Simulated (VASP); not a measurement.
# AlRu5: accuracy against cost in the plane-wave cutoff and number of MPI ranks

How sensitive are energy, pressure and forces of AlRu5 to the plane-wave cutoff and number of MPI ranks? The atoms are off their equilibrium sites, so that forces can be compared too. The series runs use PBE, on a cell relaxed with PBE. The plane-wave cutoff tried: ENCUT = 140; ENCUT = 180; ENCUT = 220; ENCUT = 240; ENCUT = 280; ENCUT = 310; ENCUT = 380; ENCUT = 480. The number of MPI ranks tried: 1 ranks; 2 ranks; 4 ranks; 8 ranks. The cell is invented: it takes the structure of COD entry 1523670, GdRh5 (space group 191 there), with all of its atoms replaced by other elements, volume scaled by an estimate. It may not be a known or stable phase.

Calculated with VASP 6.6.1; PBE; plane waves and PAW (Ru_pv, Al); invented cell.

**1. Set-up**

Before any relaxation, the start is as follows. It takes space group P6/mmm (No. 191, hexagonal). The conventional cell has a = 4.913 Å, b = 4.913 Å, c = 4.093 Å, α = 90.00°, β = 90.00°, γ = 120.00°. Nearest to Ru lie 8 Ru at 2.46 to 2.49 Å. Nearest to Ru lie 9 Ru at 2.49 to 2.84 Å and 3 Al at 2.84 Å. Nearest to Al lie 6 Ru at 2.84 Å. It derives from GdRh5. it takes the structure of COD entry 1523670, GdRh5 (space group 191 there), with all of its atoms replaced by other elements, volume scaled by an estimate. Farther neighbours are not listed.

Structure file:

```cif
data_structure
_symmetry_space_group_name_H-M 'P 1'
_symmetry_Int_Tables_number 1
_cell_length_a 4.9129
_cell_length_b 4.9129
_cell_length_c 4.0935
_cell_angle_alpha 90.000
_cell_angle_beta 90.000
_cell_angle_gamma 120.000
_cell_volume 85.57
loop_
_atom_site_label
_atom_site_type_symbol
_atom_site_fract_x
_atom_site_fract_y
_atom_site_fract_z
_atom_site_occupancy
Ru1 Ru 0.50000 0.00000 0.50000 1
Ru2 Ru 0.50000 0.50000 0.50000 1
Ru3 Ru 0.00000 0.50000 0.50000 1
Ru4 Ru 0.33333 0.66667 0.00000 1
Ru5 Ru 0.66667 0.33333 0.00000 1
Al6 Al 0.00000 0.00000 0.00000 1
```

**2. Rough relaxation of the start cell**

The start is only an estimate, so a cheap relaxation brings it near a minimum before any careful run. PBE, the usual starting point, adds the gradient of the density.

INCAR

```
SYSTEM = AlRu5
PREC = Normal
ENCUT = 400
EDIFF = 1E-05
NELM = 60
ISMEAR = -1
SIGMA = 0.05
LREAL = .FALSE.
ALGO = Fast
GGA = PE
NBANDS = 45
LORBIT = 11
LWAVE = .FALSE.
LCHARG = .FALSE.
KPAR = 8
IBRION = 2
NSW = 40
ISIF = 3
EDIFFG = -0.04
```

POSCAR

```
AlRu5
1.0
    4.9129320000      0.0000000000      0.0000000000
   -2.4564660000      4.2547240000      0.0000000000
    0.0000000000      0.0000000000      4.0934760000
Ru Al
5 1
Direct
    0.5000000000      0.0000000000      0.5000000000
    0.5000000000      0.5000000000      0.5000000000
    0.0000000000      0.5000000000      0.5000000000
    0.3333333300      0.6666666700      0.0000000000
    0.6666666700      0.3333333300      0.0000000000
    0.0000000000      0.0000000000      0.0000000000
```

KPOINTS

```
Automatic mesh
0
Gamma
4 4 4
0 0 0
```

The projector-augmented-wave data sets are Ru_pv and Al (PBE family, release 64).

Command:

```bash
> mpirun -np 8 vasp_std
```

The log of the run:

```text
[banner, memory and clock lines left out]
running    8 mpi-ranks, on    1 nodes
 distrk:  each k-point on    1 cores,    8 groups
 distr:  one band on    1 cores,    1 groups

 POSCAR found type information on POSCAR RuAl
 POSCAR found :  2 types and       6 ions
|                                                                             |
|           W    W    AA    RRRRR   N    N  II  N    N   GGGG   !!!           |
|           W    W   A  A   R    R  NN   N  II  NN   N  G    G  !!!           |
|           W    W  A    A  R    R  N N  N  II  N N  N  G       !!!           |
|           W WW W  AAAAAA  RRRRR   N  N N  II  N  N N  G  GGG   !            |
|           WW  WW  A    A  R   R   N   NN  II  N   NN  G    G                |
|           W    W  A    A  R    R  N    N  II  N    N   GGGG   !!!           |
|                                                                             |
|     For optimal performance we recommend to set                             |
|       NCORE = 2 up to number-of-cores-per-socket                            |
|     NCORE specifies how many cores store one orbital (NPAR=cpu/NCORE).      |
|     This setting can greatly improve the performance of VASP for DFT.       |
|     The default, NCORE=1 might be grossly inefficient on modern             |
|     multi-core architectures or massively parallel machines. Do your        |
|     Unfortunately you need to use the default for GW and RPA                |
|     calculations (for HF NCORE is supported but not extensively tested      |
|     yet).                                                                   |
|                                                                             |

 LDA part: xc-table for (Slater+PW92), standard interpolation
 POSCAR, INCAR and KPOINTS ok, starting setup
 FFT: planning ... GRIDC
 FFT: planning ... GRID_SOFT
 FFT: planning ... GRID
 WAVECAR not read
 entering main loop
       N       E                     dE             d eps       ncg     rms          rms(c)
DAV:   1     0.773410551405E+03    0.77341E+03   -0.37691E+04  1160   0.141E+03
DAV:   2    -0.175868833567E+02   -0.79100E+03   -0.76557E+03  1140   0.484E+02
DAV:   3    -0.470151902684E+02   -0.29428E+02   -0.28169E+02  1337   0.911E+01
DAV:   4    -0.476372267899E+02   -0.62204E+00   -0.62048E+00  1226   0.114E+01
DAV:   5    -0.476532409341E+02   -0.16014E-01   -0.16012E-01  1341   0.179E+00    0.344E+01
RMM:   6    -0.457425161043E+02    0.19107E+01   -0.50327E+00  1080   0.137E+01    0.137E+01
RMM:   7    -0.465131858899E+02   -0.77067E+00   -0.22526E+00  1081   0.706E+00    0.104E+01
RMM:   8    -0.454434379085E+02    0.10697E+01   -0.10453E+00  1084   0.528E+00    0.296E+00
RMM:   9    -0.454292854590E+02    0.14152E-01   -0.14869E-01  1090   0.131E+00    0.432E-01
RMM:  10    -0.454295494273E+02   -0.26397E-03   -0.18892E-02  1115   0.497E-01    0.254E-01
RMM:  11    -0.454297254076E+02   -0.17598E-03   -0.52085E-03  1114   0.324E-01    0.113E-01
RMM:  12    -0.454296946318E+02    0.30776E-04   -0.10831E-03  1162   0.123E-01    0.457E-02
RMM:  13    -0.454297020058E+02   -0.73740E-05   -0.29113E-04  1030   0.642E-02    0.275E-02
RMM:  14    -0.454297056970E+02   -0.36912E-05   -0.56840E-05   818   0.317E-02
   1 F= -.45429706E+02 E0= -.45388928E+02  d E =-.454297E+02
 curvature:   0.00 expect dE= 0.000E+00 dE for cont linesearch  0.000E+00
 trial: gam= 0.00000 g(F)=  0.420E-42 g(S)=  0.838E+01 ort = 0.000E+00 (trialstep = 0.100E+01)
 search vector abs. value=  0.838E+01
 bond charge predicted
       N       E                     dE             d eps       ncg     rms          rms(c)
DAV:   1    -0.255448304375E+03   -0.21002E+03   -0.43393E+03  1095   0.518E+02    0.249E+02
RMM:   2    -0.820011641156E+02    0.17345E+03   -0.53445E+02  1095   0.137E+02    0.106E+02
RMM:   3    -0.740232832134E+02    0.79779E+01   -0.10297E+02  1105   0.488E+01    0.815E+01
RMM:   4    -0.480569454569E+02    0.25966E+02   -0.50204E+01  1087   0.364E+01    0.764E+01
RMM:   5    -0.443513776357E+02    0.37056E+01   -0.12565E+01  1096   0.154E+01    0.513E+01
RMM:   6    -0.443255392886E+02    0.25838E-01   -0.61857E+00  1103   0.111E+01    0.169E+01
RMM:   7    -0.436720742695E+02    0.65347E+00   -0.30881E+00  1103   0.671E+00    0.969E+00
RMM:   8    -0.431185320103E+02    0.55354E+00   -0.53703E-01  1115   0.257E+00    0.287E+00
RMM:   9    -0.431102926315E+02    0.82394E-02   -0.13266E-01  1213   0.984E-01    0.277E+00
RMM:  10    -0.431064279195E+02    0.38647E-02   -0.26964E-02  1106   0.751E-01    0.101E+00
RMM:  11    -0.431075285520E+02   -0.11006E-02   -0.11398E-02  1160   0.412E-01    0.511E-01
RMM:  12    -0.431074267998E+02    0.10175E-03   -0.34435E-03  1231   0.195E-01    0.228E-01
RMM:  13    -0.431073280356E+02    0.98764E-04   -0.76882E-04  1126   0.123E-01    0.705E-02
RMM:  14    -0.431073479748E+02   -0.19939E-04   -0.27666E-04  1174   0.580E-02    0.364E-02
RMM:  15    -0.431073582918E+02   -0.10317E-04   -0.41347E-05   757   0.230E-02    0.111E-02
RMM:  16    -0.431073580788E+02    0.21300E-06   -0.77063E-06   605   0.102E-02
   2 F= -.43107358E+02 E0= -.43047788E+02  d E =0.232235E+01
[... from here on, the cycles between the ionic steps are left out ...]
   3 F= -.46573553E+02 E0= -.46514986E+02  d E =-.114385E+01
   4 F= -.46585000E+02 E0= -.46527642E+02  d E =-.115529E+01
   5 F= -.46585669E+02 E0= -.46528644E+02  d E =-.115596E+01
   6 F= -.46896993E+02 E0= -.46849036E+02  d E =-.311324E+00
   7 F= -.46913738E+02 E0= -.46873546E+02  d E =-.328069E+00
   8 F= -.46914169E+02 E0= -.46872974E+02  d E =-.328500E+00
   9 F= -.46904681E+02 E0= -.46867578E+02  d E =0.948768E-02
 trial-energy change:    0.009488  1 .order    0.008924   -0.031052    0.048900
 step:   0.3423(harm=  0.3513)  dis= 0.00000  next Energy=   -46.920014 (dE=-0.585E-02)
 bond charge predicted
       N       E                     dE             d eps       ncg     rms          rms(c)
DAV:   1    -0.472142345308E+02   -0.30956E+00   -0.66128E+00  1101   0.182E+01    0.428E+00
RMM:   2    -0.469283201776E+02    0.28591E+00   -0.10371E+00  1080   0.593E+00    0.103E+00
RMM:   3    -0.469644951107E+02   -0.36175E-01   -0.19771E-01  1084   0.178E+00    0.198E+00
RMM:   4    -0.469201248434E+02    0.44370E-01   -0.66835E-02  1083   0.128E+00    0.424E-01
RMM:   5    -0.469201666676E+02   -0.41824E-04   -0.23464E-02  1083   0.560E-01    0.150E-01
RMM:   6    -0.469198365807E+02    0.33009E-03   -0.41413E-03  1107   0.308E-01    0.938E-02
RMM:   7    -0.469200088104E+02   -0.17223E-03   -0.11956E-03  1155   0.125E-01    0.402E-02
RMM:   8    -0.469200640240E+02   -0.55214E-04   -0.31140E-04  1100   0.643E-02    0.234E-02
RMM:   9    -0.469200655777E+02   -0.15537E-05   -0.51652E-05   784   0.282E-02
  10 F= -.46920066E+02 E0= -.46880486E+02  d E =-.589703E-02
 curvature:  -0.22 expect dE=-0.399E-04 dE for cont linesearch -0.853E-09
 trial: gam=-0.02676 g(F)=  0.109E-41 g(S)=  0.183E-03 ort = 0.129E-04 (trialstep = 0.792E+00)
 search vector abs. value=  0.213E-03
 reached required accuracy - stopping structural energy minimisation
```

Run time: 29 s. Hardware: 8 MPI ranks of AMD EPYC 7R43, shared host; peak memory 1.1 GiB; 3.7 min of CPU time.

Lines that name or quote the potential files are left out of all logs, and their timing lines are given in words.

From OUTCAR (step 2):

```text
ion  position               nearest neighbor table
   1  0.500  0.000  0.500-   2 2.46   3 2.46   2 2.46   3 2.46   4 2.49   5 2.49   4 2.49   5 2.49
                             6 3.20   6 3.20   6 3.20   6 3.20
   2  0.500  0.500  0.500-   3 2.46   3 2.46   1 2.46   1 2.46   4 2.49   5 2.49   4 2.49   5 2.49
                             6 3.20   6 3.20   6 3.20   6 3.20
   3  0.000  0.500  0.500-   2 2.46   2 2.46   1 2.46   1 2.46   4 2.49   5 2.49   4 2.49   5 2.49
                             6 3.20   6 3.20   6 3.20   6 3.20
   4  0.333  0.667  0.000-   3 2.49   3 2.49   1 2.49   1 2.49   2 2.49   2 2.49   6 2.84   5 2.84
                             5 2.84   6 2.84   6 2.84   5 2.84
   5  0.667  0.333  0.000-   3 2.49   3 2.49   1 2.49   1 2.49   2 2.49   2 2.49   6 2.84   4 2.84
                             4 2.84   6 2.84   6 2.84   4 2.84
   6  0.000  0.000  0.000-   4 2.84   5 2.84   5 2.84   4 2.84   5 2.84   4 2.84   1 3.20   1 3.20
                             1 3.20   1 3.20   3 3.20   3 3.20   3 3.20   2 3.20   2 3.20   3 3.20

  LATTYP: Found a hexagonal cell.
 ALAT       =     4.9129320000
 C/A-ratio  =     0.8332042862

 Subroutine GETGRP returns: Found 24 space group operations
 (whereof 24 operations were pure point group operations)

The static configuration has the point symmetry D_6h.

 Found     12 irreducible k-points:

   k-points           NKPTS =     12   k-points in BZ     NKDIM =     12   number of bands    NBANDS=     45

   dimension x,y,z NGX =    24 NGY =   24 NGZ =   20
   dimension x,y,z NGXF=    48 NGYF=   48 NGZF=   40

   ENCUT  =  400.0 eV  29.40 Ry    5.42 a.u.   8.01  8.01  6.68*2*pi/ulx,y,z

   NELECT =      73.0000    total number of electrons

 k-points in reciprocal lattice and weights: Automatic mesh
   0.00000000  0.00000000  0.00000000       0.016
   0.25000000  0.00000000  0.00000000       0.094
   0.50000000  0.00000000  0.00000000       0.047
   0.25000000  0.25000000  0.00000000       0.094
   0.00000000  0.00000000  0.25000000       0.031
   0.25000000  0.00000000  0.25000000       0.188
   0.50000000  0.00000000  0.25000000       0.094
   0.25000000  0.25000000  0.25000000       0.188
   0.00000000  0.00000000  0.50000000       0.016
   0.25000000  0.00000000  0.50000000       0.094
   0.50000000  0.00000000  0.50000000       0.047
   0.25000000  0.25000000  0.50000000       0.094

 average (electrostatic) potential at core
       1 -69.8830       2 -69.8830       3 -69.8830       4 -69.5614       5 -69.5614
       6 -70.6689

 E-fermi :  10.1568

 k-point     1 :       0.0000    0.0000    0.0000
  band No.  band energies     occupation
    ...
     30       7.6327      2.00000
     31       8.1486      2.00000
     32       9.7846      1.99883
     33       9.8527      1.99544
     34       9.8527      1.99544
     35      10.2382      0.32814
     36      10.2382      0.32813
     37      10.4763      0.00335
     38      10.5575      0.00066
     39      10.5575      0.00066
    ...

 k-point     2 :       0.2500    0.0000    0.0000
  band No.  band energies     occupation
    ...
     33       9.7308      1.99960
     34       9.7822      1.99889
     35       9.8663      1.99402
     36       9.9917      1.92905
     37      10.2002      0.59131
     38      10.2870      0.13781
     39      10.2883      0.13447
     40      11.5494      0.00000
     41      11.6250      0.00000
     42      11.7962      0.00000
    ...

 k-point     3 :       0.5000    0.0000    0.0000
  band No.  band energies     occupation
    ...
     35       9.2178      2.00000
     36       9.4600      2.00000
     37       9.5090      2.00000
     38       9.7122      1.99973
     39      10.1870      0.70731
     40      10.3976      0.01608
     41      10.4556      0.00506
     42      11.8464      0.00000
     43      13.3156      0.00000
     44      13.3362      0.00000
    ...

  Total        0.1028902      0.1028902     -0.0398636      0.0000000      0.0000000     -0.0000000
  in kB        1.7464319      1.7464320     -0.6766340      0.0000000      0.0000000     -0.0000000
  external PRESSURE =       0.9387433 kB  Pullay stress =       0.0000000 kB

  energy-cutoff  :      400.00
  volume of cell :       94.39
      direct lattice vectors                 reciprocal lattice vectors
     4.859288269  0.000000000 -0.000000000     0.205791454  0.118813749  0.000000000
    -2.429644134  4.208267163 -0.000000000    -0.000000000  0.237627499  0.000000000
     0.000000000 -0.000000000  4.615906906     0.000000000  0.000000000  0.216642151

 POSITION                                       TOTAL-FORCE (eV/Angst)
 -----------------------------------------------------------------------------------
      2.42964      0.00000      2.30795         0.000000      0.000000      0.000000
      1.21482      2.10413      2.30795         0.000000      0.000000      0.000000
     -1.21482      2.10413      2.30795         0.000000     -0.000000      0.000000
     -0.00000      2.80551     -0.00000        -0.000000      0.000000      0.000000
      2.42964      1.40276     -0.00000         0.000000     -0.000000     -0.000000
      0.00000      0.00000     -0.00000         0.000000     -0.000000      0.000000
 -----------------------------------------------------------------------------------
    total drift:                               -0.000000     -0.000000     -0.000000

  FREE ENERGIE OF THE ION-ELECTRON SYSTEM (eV)
  ---------------------------------------------------
  free  energy   TOTEN  =       -46.9200655777 eV

  energy  without entropy=      -46.8409072437  energy(sigma->0) =      -46.88048641

 reached required accuracy - stopping structural energy minimisation

 total charge
# of ion       s       p       d       tot
------------------------------------------
    1        0.436   6.283   6.036  12.755
    2        0.436   6.283   6.036  12.755
    3        0.436   6.283   6.036  12.755
    4        0.353   6.250   5.980  12.582
    5        0.353   6.250   5.980  12.582
    6        0.400   0.276   0.000   0.676
--------------------------------------------------
tot          2.415  31.623  30.067  64.105

[... 3 further parts left out ...]
```

CONTCAR:

```
AlRu5
   1.00000000000000
     4.8592882686271786    0.0000000000000000   -0.0000000000000000
    -2.4296441343135893    4.2082671626683110   -0.0000000000000000
     0.0000000000000000   -0.0000000000000000    4.6159069060682798
  Ru              Al
     5     1
Direct
     0.5000000000000000    0.0000000000000000    0.5000000000000000
     0.5000000000000000    0.5000000000000000    0.5000000000000000
     0.0000000000000000    0.5000000000000000    0.5000000000000000
     0.3333333300000021    0.6666666699999979    0.0000000000000000
     0.6666666699999979    0.3333333300000021    0.0000000000000000
     0.0000000000000000    0.0000000000000000    0.0000000000000000
```

This run has no spin polarisation. Its electron count is odd, so without a moment it is a metal by construction. The k-mesh is coarse for a metal. This relaxation is a rough one on cheap settings, only to bring the start near its minimum. After so large a change of volume the plane waves of the start cell no longer fit, so the final stress carries a basis-set error. The run keeps the 24 symmetry operations of its start, so it cannot find a distortion of lower symmetry.

Step by step:

| step | energy less that of the first step (eV) | largest force (eV/Å) | pressure (GPa) | volume (Å³) |
| --- | --- | --- | --- | --- |
| 1 | 0.0000 | 0.0000 | 31.25 | 85.57 |
| 2 | 2.3223 | 0.0000 | -30.91 | 124.22 |
| 3 | -1.1438 | 0.0000 | -6.06 | 97.62 |
| 4 | -1.1553 | 0.0000 | -4.01 | 96.65 |
| 5 | -1.1560 | 0.0000 | -3.35 | 96.38 |
| 6 | -1.4673 | 0.0000 | 0.54 | 94.19 |
| 7 | -1.4840 | 0.0000 | 2.26 | 93.51 |
| 8 | -1.4845 | 0.0000 | 1.98 | 93.59 |
| 9 | -1.4750 | 0.0000 | -2.79 | 95.71 |
| 10 | -1.4904 | 0.0000 | 0.09 | 94.39 |

| cell as run | before | after | change |
| --- | --- | --- | --- |
| a (Å) | 4.913 | 4.859 | -1.1 % |
| b (Å) | 4.913 | 4.859 | -1.1 % |
| c (Å) | 4.093 | 4.616 | +12.8 % |
| volume (Å³/atom) | 14.26 | 15.73 | +10.3 % |

The relaxed structure:

```xyz
6
Lattice="4.8593 0.0000 0.0000 -2.4296 4.2083 0.0000 0.0000 0.0000 4.6159" Properties=species:S:1:pos:R:3 pbc="T T T"
Ru    2.4296    0.0000    2.3080
Ru    1.2148    2.1041    2.3080
Ru   -1.2148    2.1041    2.3080
Ru    0.0000    2.8055    0.0000
Ru    2.4296    1.4028    0.0000
Al    0.0000    0.0000    0.0000
```

This step gave:

- electrons: 73
- bands: 45
- irreducible k-points: 12
- symmetry operations: 24
- free energy (TOTEN): -46.92 eV
- energy at zero smearing: -46.88 eV
- Fermi energy: 10.16 eV
- pressure: 0.09387 GPa
- metallic: yes
- SCF cycles over all ionic steps: 104

It ends with forces that vanish by symmetry and a pressure of 0.09 GPa.

(Part 1 of 4 ends here.)

[Lines on the potential files, build, host, timing and source positions are cut from VASP's logs without a mark.]

[Logs are printed without paths, hosts, clocks, repeated set-up lines and the standing remarks that a program may print on its own settings, such as how far it seeks lower states.]

[Hosts, paths, dates, database ids (printed as entryN), source tags and the programs' standing remarks are cut or masked in the printed files.]

[A measured line is paired with the nearest computed mode of its activity, which favours agreement.]

[In band tables of VASP the shares of atoms and orbitals are scaled to a sum of 1 inside the atoms' spheres.]
